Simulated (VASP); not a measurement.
**A VASP study of NbB2 (LDA): structure first, properties next**

What structure and properties does LDA give NbB2, and how near are they to the measured ones? The steps: full relaxation (LDA), second relaxation, density, ELF and potential (LDA), bands along the symmetry lines (LDA), total and projected DOS (LDA), zone-centre phonons (LDA) and core-level energies (LDA). The start is a cell from a database of measured crystal structures.

Method: LDA; plane waves and PAW (Nb_sv, B), in VASP 6.6.1.

The experiments to compare with:

For NbB2, AlB2-type hexagonal (earlier experiment), “High critical field superconductivity at ambient pressure in MoB2 stabilized in the P6/mmm structure via Nb substitution” (2023, arxiv:2212.14869) quotes earlier work: lattice constant a 3.1024 Å [literature value quoted from ref. 28]; lattice constant c 3.3196 Å [literature value quoted from ref. 28].

The database entry behind the starting cell differs from later determinations by our own check (an axis about 1.2 % long against later determinations), so it need not match the best structure at ambient conditions.

**1. Set-up**

Before any relaxation, the start is as follows. It takes space group P6/mmm (No. 191, hexagonal). The conventional cell has a = 3.086 Å, b = 3.086 Å, c = 3.306 Å, α = 90.00°, β = 90.00°, γ = 120.00°. Nb has 12 B at 2.43 Å nearest. Nearest to B lie 3 B at 1.78 Å and 6 Nb at 2.43 Å. Farther neighbours are not listed.

Coordinates:

```xyz
3
Lattice="3.0860 0.0000 0.0000 -1.5430 2.6726 0.0000 0.0000 0.0000 3.3060" Properties=species:S:1:pos:R:3 pbc="T T T"
Nb    0.0000    0.0000    0.0000
B     0.0000    1.7817    1.6530
B     1.5430    0.8909    1.6530
```

**2. Full relaxation (LDA)**

Properties are meant for the cell that this level of theory prefers, so cell and atoms are relaxed first (ISIF = 3) until forces and stress are small; EDIFFG sets the threshold. LDA, the lowest rung, knows the local density alone.

Input file INCAR:

```
SYSTEM = NbB2
PREC = Accurate
ENCUT = 420
EDIFF = 1E-06
NELM = 100
ISMEAR = 0
SIGMA = 0.05
LREAL = .FALSE.
ALGO = Normal
GGA = CA
NBANDS = 15
LORBIT = 11
LWAVE = .FALSE.
LCHARG = .FALSE.
KPAR = 2
IBRION = 2
NSW = 60
ISIF = 3
EDIFFG = -0.01
```

Input file POSCAR:

```
NbB2
1.0
    3.0860000000      0.0000000000      0.0000000000
   -1.5430000000      2.6725543961      0.0000000000
    0.0000000000      0.0000000000      3.3060000000
Nb B
1 2
Direct
    0.0000000000      0.0000000000      0.0000000000
    0.3333333333      0.6666666667      0.5000000000
    0.6666666667      0.3333333333      0.5000000000
```

Input file KPOINTS:

```
Automatic mesh
0
Gamma
10 10 8
0 0 0
```

The projector-augmented-wave data sets are Nb_sv and B (LDA family, release 64).

Command:

```console
$ mpirun -np 2 vasp_std
```

The program printed:

```text
[banner, memory and clock lines left out]
running    2 mpi-ranks, on    1 nodes
 distrk:  each k-point on    1 cores,    2 groups
 distr:  one band on    1 cores,    1 groups

 POSCAR found type information on POSCAR NbB
 POSCAR found :  2 types and       3 ions
 LDA part: xc-table for (Slater(with rela. corr.)+CA(PZ))
 , standard interpolation
 POSCAR, INCAR and KPOINTS ok, starting setup
 FFT: planning ... GRIDC
 FFT: planning ... GRID_SOFT
 FFT: planning ... GRID
 WAVECAR not read
 entering main loop
       N       E                     dE             d eps       ncg     rms          rms(c)
DAV:   1     0.122849161921E+03    0.12285E+03   -0.88493E+03  2100   0.107E+03
DAV:   2    -0.263227949368E+02   -0.14917E+03   -0.14489E+03  2639   0.394E+02
DAV:   3    -0.318219557950E+02   -0.54992E+01   -0.54346E+01  3315   0.652E+01
DAV:   4    -0.320300031048E+02   -0.20805E+00   -0.20786E+00  2824   0.118E+01
DAV:   5    -0.320368144164E+02   -0.68113E-02   -0.68101E-02  3403   0.188E+00    0.120E+01
DAV:   6    -0.285358257571E+02    0.35010E+01   -0.14236E+01  3535   0.290E+01    0.274E+00
DAV:   7    -0.285479962049E+02   -0.12170E-01   -0.46756E-01  2549   0.627E+00    0.196E+00
DAV:   8    -0.285441940558E+02    0.38021E-02   -0.68687E-02  3926   0.219E+00    0.334E-01
DAV:   9    -0.285438038453E+02    0.39021E-03   -0.30943E-03  2994   0.556E-01    0.113E-01
DAV:  10    -0.285437346608E+02    0.69185E-04   -0.49176E-04  2910   0.220E-01    0.251E-02
DAV:  11    -0.285437276310E+02    0.70298E-05   -0.39249E-05  3061   0.699E-02    0.106E-02
DAV:  12    -0.285437272613E+02    0.36976E-06   -0.15512E-06  2201   0.115E-02
   1 F= -.28543727E+02 E0= -.28542366E+02  d E =-.285437E+02
 curvature:   0.00 expect dE= 0.000E+00 dE for cont linesearch  0.000E+00
 trial: gam= 0.00000 g(F)=  0.715E-49 g(S)=  0.378E-01 ort = 0.000E+00 (trialstep = 0.100E+01)
 search vector abs. value=  0.378E-01
 bond charge predicted
       N       E                     dE             d eps       ncg     rms          rms(c)
DAV:   1    -0.287814429947E+02   -0.23772E+00   -0.79549E+00  2314   0.404E+01    0.432E+00
DAV:   2    -0.285602827512E+02    0.22116E+00   -0.83777E-01  2857   0.122E+01    0.127E+00
DAV:   3    -0.285296079586E+02    0.30675E-01   -0.10424E-01  3543   0.293E+00    0.507E-01
DAV:   4    -0.285308292246E+02   -0.12213E-02   -0.17392E-02  3623   0.909E-01    0.364E-01
DAV:   5    -0.285342681674E+02   -0.34389E-02   -0.99495E-03  3896   0.769E-01    0.135E-01
DAV:   6    -0.285341865273E+02    0.81640E-04   -0.58174E-04  2878   0.267E-01    0.489E-02
DAV:   7    -0.285341969779E+02   -0.10451E-04   -0.76455E-05  3045   0.924E-02    0.762E-03
DAV:   8    -0.285341976856E+02   -0.70771E-06   -0.24539E-06  2375   0.135E-02
   2 F= -.28534198E+02 E0= -.28532940E+02  d E =0.952958E-02
[...]
3 F= -.28551461E+02 E0= -.28550147E+02  d E =-.773408E-02
[...]
4 F= -.28551461E+02 E0= -.28550147E+02  d E =-.773342E-02
[...]
5 F= -.28551874E+02 E0= -.28550620E+02  d E =-.413777E-03
 trial-energy change:   -0.000414  1 .order   -0.000414   -0.000663   -0.000165
 step:   1.1736(harm=  1.1736)  dis= 0.00000  next Energy=   -28.551902 (dE=-0.441E-03)
 bond charge predicted
       N       E                     dE             d eps       ncg     rms          rms(c)
DAV:   1    -0.285519949646E+02   -0.12010E-03   -0.59002E-03  2401   0.801E-01    0.573E-02
DAV:   2    -0.285519213871E+02    0.73577E-04   -0.21720E-04  2590   0.131E-01    0.296E-02
DAV:   3    -0.285518971914E+02    0.24196E-04   -0.77786E-05  3230   0.722E-02    0.359E-03
DAV:   4    -0.285518970706E+02    0.12083E-06   -0.20606E-06  2196   0.128E-02
   6 F= -.28551897E+02 E0= -.28550665E+02  d E =-.436393E-03
 curvature:  -0.60 expect dE=-0.507E-05 dE for cont linesearch -0.262E-06
 trial: gam= 0.01655 g(F)=  0.320E-49 g(S)=  0.843E-05 ort =-0.183E-04 (trialstep = 0.940E+00)
 search vector abs. value=  0.803E-05
 reached required accuracy - stopping structural energy minimisation
```

The job ended after 14 s (2 MPI ranks of Intel Xeon 6975P-C (Granite Rapids), shared host; peak memory 0.26 GiB).

Lines that name or quote the potential files are left out of all logs, and their timing lines are given in words.

From OUTCAR (step 2):

```text
ion  position               nearest neighbor table
   1  0.000  0.000  0.000-   2 2.43   3 2.43   2 2.43   3 2.43   3 2.43   3 2.43   2 2.43   2 2.43
                             3 2.43   3 2.43   2 2.43   2 2.43
   2  0.333  0.667  0.500-   3 1.78   3 1.78   3 1.78   1 2.43   1 2.43   1 2.43   1 2.43   1 2.43
                             1 2.43
   3  0.667  0.333  0.500-   2 1.78   2 1.78   2 1.78   1 2.43   1 2.43   1 2.43   1 2.43   1 2.43
                             1 2.43

  LATTYP: Found a hexagonal cell.
 ALAT       =     3.0860000000
 C/A-ratio  =     1.0712896954

 Subroutine GETGRP returns: Found 24 space group operations
 (whereof 24 operations were pure point group operations)

The static configuration has the point symmetry D_6h.

 Found     70 irreducible k-points:

   k-points           NKPTS =     70   k-points in BZ     NKDIM =     70   number of bands    NBANDS=     15

   dimension x,y,z NGX =    24 NGY =   24 NGZ =   24
   dimension x,y,z NGXF=    48 NGYF=   48 NGZF=   48

   ENCUT  =  420.0 eV  30.87 Ry    5.56 a.u.   5.16  5.16  5.52*2*pi/ulx,y,z

   NELECT =      19.0000    total number of electrons

 k-points in reciprocal lattice and weights: Automatic mesh
   0.00000000  0.00000000  0.00000000       0.001
   0.10000000  0.00000000  0.00000000       0.007
   0.20000000  0.00000000  0.00000000       0.007
   0.30000000 -0.00000000  0.00000000       0.007
   0.40000000  0.00000000  0.00000000       0.007
   0.50000000 -0.00000000  0.00000000       0.004
   0.10000000  0.10000000  0.00000000       0.007
   0.20000000  0.10000000  0.00000000       0.015
   0.30000000  0.10000000  0.00000000       0.015
[...]
0.40000000  0.20000000  0.50000000       0.007
   0.30000000  0.30000000  0.50000000       0.007

 average (electrostatic) potential at core
       1 -76.1622       2 -25.5866       3 -25.5866

 E-fermi :  12.8980

 k-point     1 :       0.0000    0.0000    0.0000
  band No.  band energies     occupation
    ...
      5      -1.3766      2.00000
      6       8.4736      2.00000
      7       8.4736      2.00000
      8       8.5252      2.00000
      9       9.8341      2.00000
     10      14.2471      0.00000
     11      14.2471      0.00000
     12      16.1967      0.00000
     13      16.1967      0.00000
     14      17.2833      0.00000
    ...

 k-point     2 :       0.1000    0.0000    0.0000
  band No.  band energies     occupation
    ...
      5      -1.1673      2.00000
      6       7.9827      2.00000
      7       8.5399      2.00000
      8       8.6815      2.00000
      9       9.4798      2.00000
     10      14.1434      0.00000
     11      14.7534      0.00000
     12      15.0890      0.00000
     13      15.3717      0.00000
     14      18.2080      0.00000
    ...

 k-point     3 :       0.2000    0.0000    0.0000
  band No.  band energies     occupation
    ...
      5      -0.5739      2.00000
      6       6.8562      2.00000
      7       8.6619      2.00000
      8       8.7895      2.00000
      9       8.9629      2.00000
     10      13.8868      0.00000
     11      14.0276      0.00000
     12      14.7878      0.00000
     13      15.5849      0.00000
     14      18.9921      0.00000
    ...

  Total        0.0108515      0.0108515      0.0169908      0.0000000     -0.0000000      0.0000000
  in kB        0.6488995      0.6488995      1.0160179      0.0000000     -0.0000000      0.0000000
  external PRESSURE =       0.7712723 kB  Pullay stress =       0.0000000 kB

  energy-cutoff  :      420.00
  volume of cell :       26.79
      direct lattice vectors                 reciprocal lattice vectors
     3.074911098 -0.000000000  0.000000000     0.325212654  0.187761614  0.000000000
    -1.537455549  2.662951125  0.000000000    -0.000000000  0.375523227  0.000000000
    -0.000000000 -0.000000000  3.272100393    -0.000000000 -0.000000000  0.305614095

 POSITION                                       TOTAL-FORCE (eV/Angst)
 -----------------------------------------------------------------------------------
     -0.00000      0.00000      0.00000        -0.000000     -0.000000      0.000000
     -0.00000      1.77530      1.63605        -0.000000      0.000000     -0.000000
      1.53746      0.88765      1.63605         0.000000     -0.000000      0.000000
 -----------------------------------------------------------------------------------
    total drift:                               -0.000000      0.000000     -0.000000

  FREE ENERGIE OF THE ION-ELECTRON SYSTEM (eV)
  ---------------------------------------------------
  free  energy   TOTEN  =       -28.5518970706 eV

  energy  without entropy=      -28.5494329953  energy(sigma->0) =      -28.55066503

 reached required accuracy - stopping structural energy minimisation

 total charge
# of ion       s       p       d       tot
------------------------------------------
    1        2.157   6.065   2.625  10.848
    2        0.669   1.337   0.000   2.006
    3        0.669   1.337   0.000   2.006
--------------------------------------------------
tot          3.495   8.739   2.625  14.859

[... 3 further parts left out ...]
```

CONTCAR:

```
NbB2
   1.00000000000000
     3.0749110978068384   -0.0000000000000000    0.0000000000000000
    -1.5374555489034192    2.6629511251004105    0.0000000000000000
    -0.0000000000000000   -0.0000000000000000    3.2721003932636270
  Nb              B
     1     2
Direct
     0.0000000000000000    0.0000000000000000    0.0000000000000000
     0.3333333332999970    0.6666666667000030    0.5000000000000000
     0.6666666667000030    0.3333333332999970    0.5000000000000000
```

This run has no spin polarisation. Its electron count is odd, so without a moment it is a metal by construction. The run keeps the 24 symmetry operations of its start, so it cannot find a distortion of lower symmetry.

Relaxation path:

```
step  energy less that of the first step (eV)  largest force (eV/Å)  pressure (GPa)  volume (Å³)
   1                                   0.0000                0.0000           -5.16        27.27
   2                                   0.0095                0.0000            8.47        26.13
   3                                  -0.0077                0.0000            0.05        26.80
   4                                  -0.0077                0.0000            0.13        26.79
   5                                  -0.0081                0.0000            0.11        26.79
   6                                  -0.0082                0.0000            0.08        26.79
```

| conventional cell, symmetrised | before | after | change |
| --- | --- | --- | --- |
| a (Å) | 3.086 | 3.075 | -0.4 % |
| b (Å) | 3.086 | 3.075 | -0.4 % |
| c (Å) | 3.306 | 3.272 | -1.0 % |
| volume (Å³/atom) | 9.09 | 8.93 | -1.7 % |

The relaxed structure:

```cif
data_structure
_symmetry_space_group_name_H-M 'P 1'
_symmetry_Int_Tables_number 1
_cell_length_a 3.0749
_cell_length_b 3.0749
_cell_length_c 3.2721
_cell_angle_alpha 90.000
_cell_angle_beta 90.000
_cell_angle_gamma 120.000
_cell_volume 26.79
loop_
_atom_site_label
_atom_site_type_symbol
_atom_site_fract_x
_atom_site_fract_y
_atom_site_fract_z
_atom_site_occupancy
Nb1 Nb 0.00000 0.00000 0.00000 1
B2 B 0.33333 0.66667 0.50000 1
B3 B 0.66667 0.33333 0.50000 1
```

This step gave:

```yaml
electrons: 19
bands: 15
irreducible_k_points: 70
symmetry_operations: 24
free_energy_toten: -28.55 eV
energy_at_zero_smearing: -28.55 eV
fermi_energy: 12.90 eV
pressure: 0.07713 GPa
metallic: yes
scf_cycles_over_all_ionic_steps: 41
```

It ends with forces that vanish by symmetry and a pressure of 0.08 GPa. The volume lies -1.7 % from that of the database's start, which holds the thermal and zero-point expansion of its experiment.

**3. Second relaxation**

A relaxation keeps the plane waves of the cell it began with, so it is repeated from the new cell, on a basis made for it.

INCAR is that of step 2.

Input file POSCAR:

```
NbB2
1.0
    3.0749110978      0.0000000000      0.0000000000
   -1.5374555489      2.6629511251      0.0000000000
    0.0000000000      0.0000000000      3.2721003933
Nb B
1 2
Direct
    0.0000000000      0.0000000000      0.0000000000
    0.3333333333      0.6666666667      0.5000000000
    0.6666666667      0.3333333333      0.5000000000
```

KPOINTS is that of step 2.

Command:

```console
$ mpirun -np 2 vasp_std
```

The program printed:

```text
[... set-up lines as in an earlier step ...]
 entering main loop
       N       E                     dE             d eps       ncg     rms          rms(c)
DAV:   1     0.124043567727E+03    0.12404E+03   -0.87790E+03  2108   0.107E+03
DAV:   2    -0.260441316737E+02   -0.15009E+03   -0.14516E+03  2660   0.392E+02
DAV:   3    -0.318049231818E+02   -0.57608E+01   -0.56103E+01  3265   0.655E+01
DAV:   4    -0.320350038156E+02   -0.23008E+00   -0.22988E+00  2887   0.123E+01
DAV:   5    -0.320423299159E+02   -0.73261E-02   -0.73252E-02  3356   0.194E+00    0.123E+01
DAV:   6    -0.285414559477E+02    0.35009E+01   -0.13905E+01  3535   0.291E+01    0.287E+00
DAV:   7    -0.285547938828E+02   -0.13338E-01   -0.44277E-01  2457   0.614E+00    0.202E+00
DAV:   8    -0.285514468399E+02    0.33470E-02   -0.69210E-02  3959   0.227E+00    0.338E-01
DAV:   9    -0.285508566481E+02    0.59019E-03   -0.38240E-03  3145   0.649E-01    0.110E-01
DAV:  10    -0.285507472329E+02    0.10942E-03   -0.62209E-04  2972   0.241E-01    0.227E-02
DAV:  11    -0.285507405484E+02    0.66846E-05   -0.45936E-05  3100   0.728E-02    0.122E-02
DAV:  12    -0.285507402928E+02    0.25554E-06   -0.11456E-06  2278   0.994E-03
   1 F= -.28550740E+02 E0= -.28549509E+02  d E =-.285507E+02
 curvature:   0.00 expect dE= 0.000E+00 dE for cont linesearch  0.000E+00
 trial: gam= 0.00000 g(F)=  0.205E-48 g(S)=  0.637E-05 ort = 0.000E+00 (trialstep = 0.100E+01)
 search vector abs. value=  0.637E-05
 reached required accuracy - stopping structural energy minimisation
```

It took 4.8 s on 2 MPI ranks; peak memory 0.26 GiB.

OUTCAR, selected parts (step 3):

```text
  LATTYP: Found a hexagonal cell.
 ALAT       =     3.0749110978
 C/A-ratio  =     1.0641284542

The static configuration has the point symmetry D_6h.

 Found     70 irreducible k-points:

   ENCUT  =  420.0 eV  30.87 Ry    5.56 a.u.   5.14  5.14  5.47*2*pi/ulx,y,z

   NELECT =      19.0000    total number of electrons

 E-fermi :  12.8983

 k-point     1 :       0.0000    0.0000    0.0000
  band No.  band energies     occupation
    ...
      5      -1.3762      2.00000
      6       8.4736      2.00000
      7       8.4736      2.00000
      8       8.5252      2.00000
      9       9.8343      2.00000
     10      14.2470      0.00000
     11      14.2470      0.00000
     12      16.1967      0.00000
     13      16.1967      0.00000
     14      17.2833      0.00000
    ...

 k-point     2 :       0.1000   -0.0000    0.0000
  band No.  band energies     occupation
    ...
      5      -1.1668      2.00000
      6       7.9828      2.00000
      7       8.5400      2.00000
      8       8.6817      2.00000
      9       9.4800      2.00000
     10      14.1437      0.00000
     11      14.7535      0.00000
     12      15.0891      0.00000
     13      15.3717      0.00000
     14      18.2081      0.00000
    ...

  Total        0.0090566      0.0090566      0.0152275      0.0000000     -0.0000000     -0.0000000
  in kB        0.5415692      0.5415692      0.9105764      0.0000000     -0.0000000     -0.0000000
  external PRESSURE =       0.6645716 kB  Pullay stress =       0.0000000 kB

  energy-cutoff  :      420.00
  volume of cell :       26.79
      direct lattice vectors                 reciprocal lattice vectors
     3.074911098  0.000000000  0.000000000     0.325212654  0.187761614  0.000000000
    -1.537455549  2.662951125  0.000000000     0.000000000  0.375523227  0.000000000
     0.000000000  0.000000000  3.272100393     0.000000000  0.000000000  0.305614095

 POSITION                                       TOTAL-FORCE (eV/Angst)
 -----------------------------------------------------------------------------------
      0.00000      0.00000      0.00000        -0.000000      0.000000      0.000000
     -0.00000      1.77530      1.63605         0.000000     -0.000000      0.000000
      1.53746      0.88765      1.63605        -0.000000      0.000000      0.000000
 -----------------------------------------------------------------------------------
    total drift:                               -0.000000      0.000000      0.000000

  FREE ENERGIE OF THE ION-ELECTRON SYSTEM (eV)
  ---------------------------------------------------
  free  energy   TOTEN  =       -28.5507402928 eV

  energy  without entropy=      -28.5482767321  energy(sigma->0) =      -28.54950851

 total charge
# of ion       s       p       d       tot
------------------------------------------
    1        2.157   6.066   2.626  10.848
    2        0.669   1.337   0.000   2.006
    3        0.669   1.337   0.000   2.006
--------------------------------------------------
tot          3.495   8.739   2.626  14.860

[... 4 parts as in an earlier step ...]

[... 7 further parts left out ...]
```

Little changed from the start: no atom moved by 0.005 Å and no cell edge by 0.1 %.

This step gave:

```yaml
pressure: 0.06646 GPa
scf_cycles_over_all_ionic_steps: 12
```

It ends with forces that vanish by symmetry and a pressure of 0.07 GPa. The volume moved by under 0.01 %: the run met its threshold at the first step.

[end of part 1 of 4]

[Lines on the potential files, build, host, timing and source positions are cut from VASP's logs without a mark.]

[Logs are printed without paths, hosts, clocks, repeated set-up lines and the standing remarks that a program may print on its own settings, such as how far it seeks lower states.]

[Hosts, paths, dates, database ids (printed as entryN), source tags and the programs' standing remarks are cut or masked in the printed files.]

[A measured line is paired with the nearest computed mode of its activity, which favours agreement.]

[In band tables of VASP the shares of atoms and orbitals are scaled to a sum of 1 inside the atoms' spheres.]
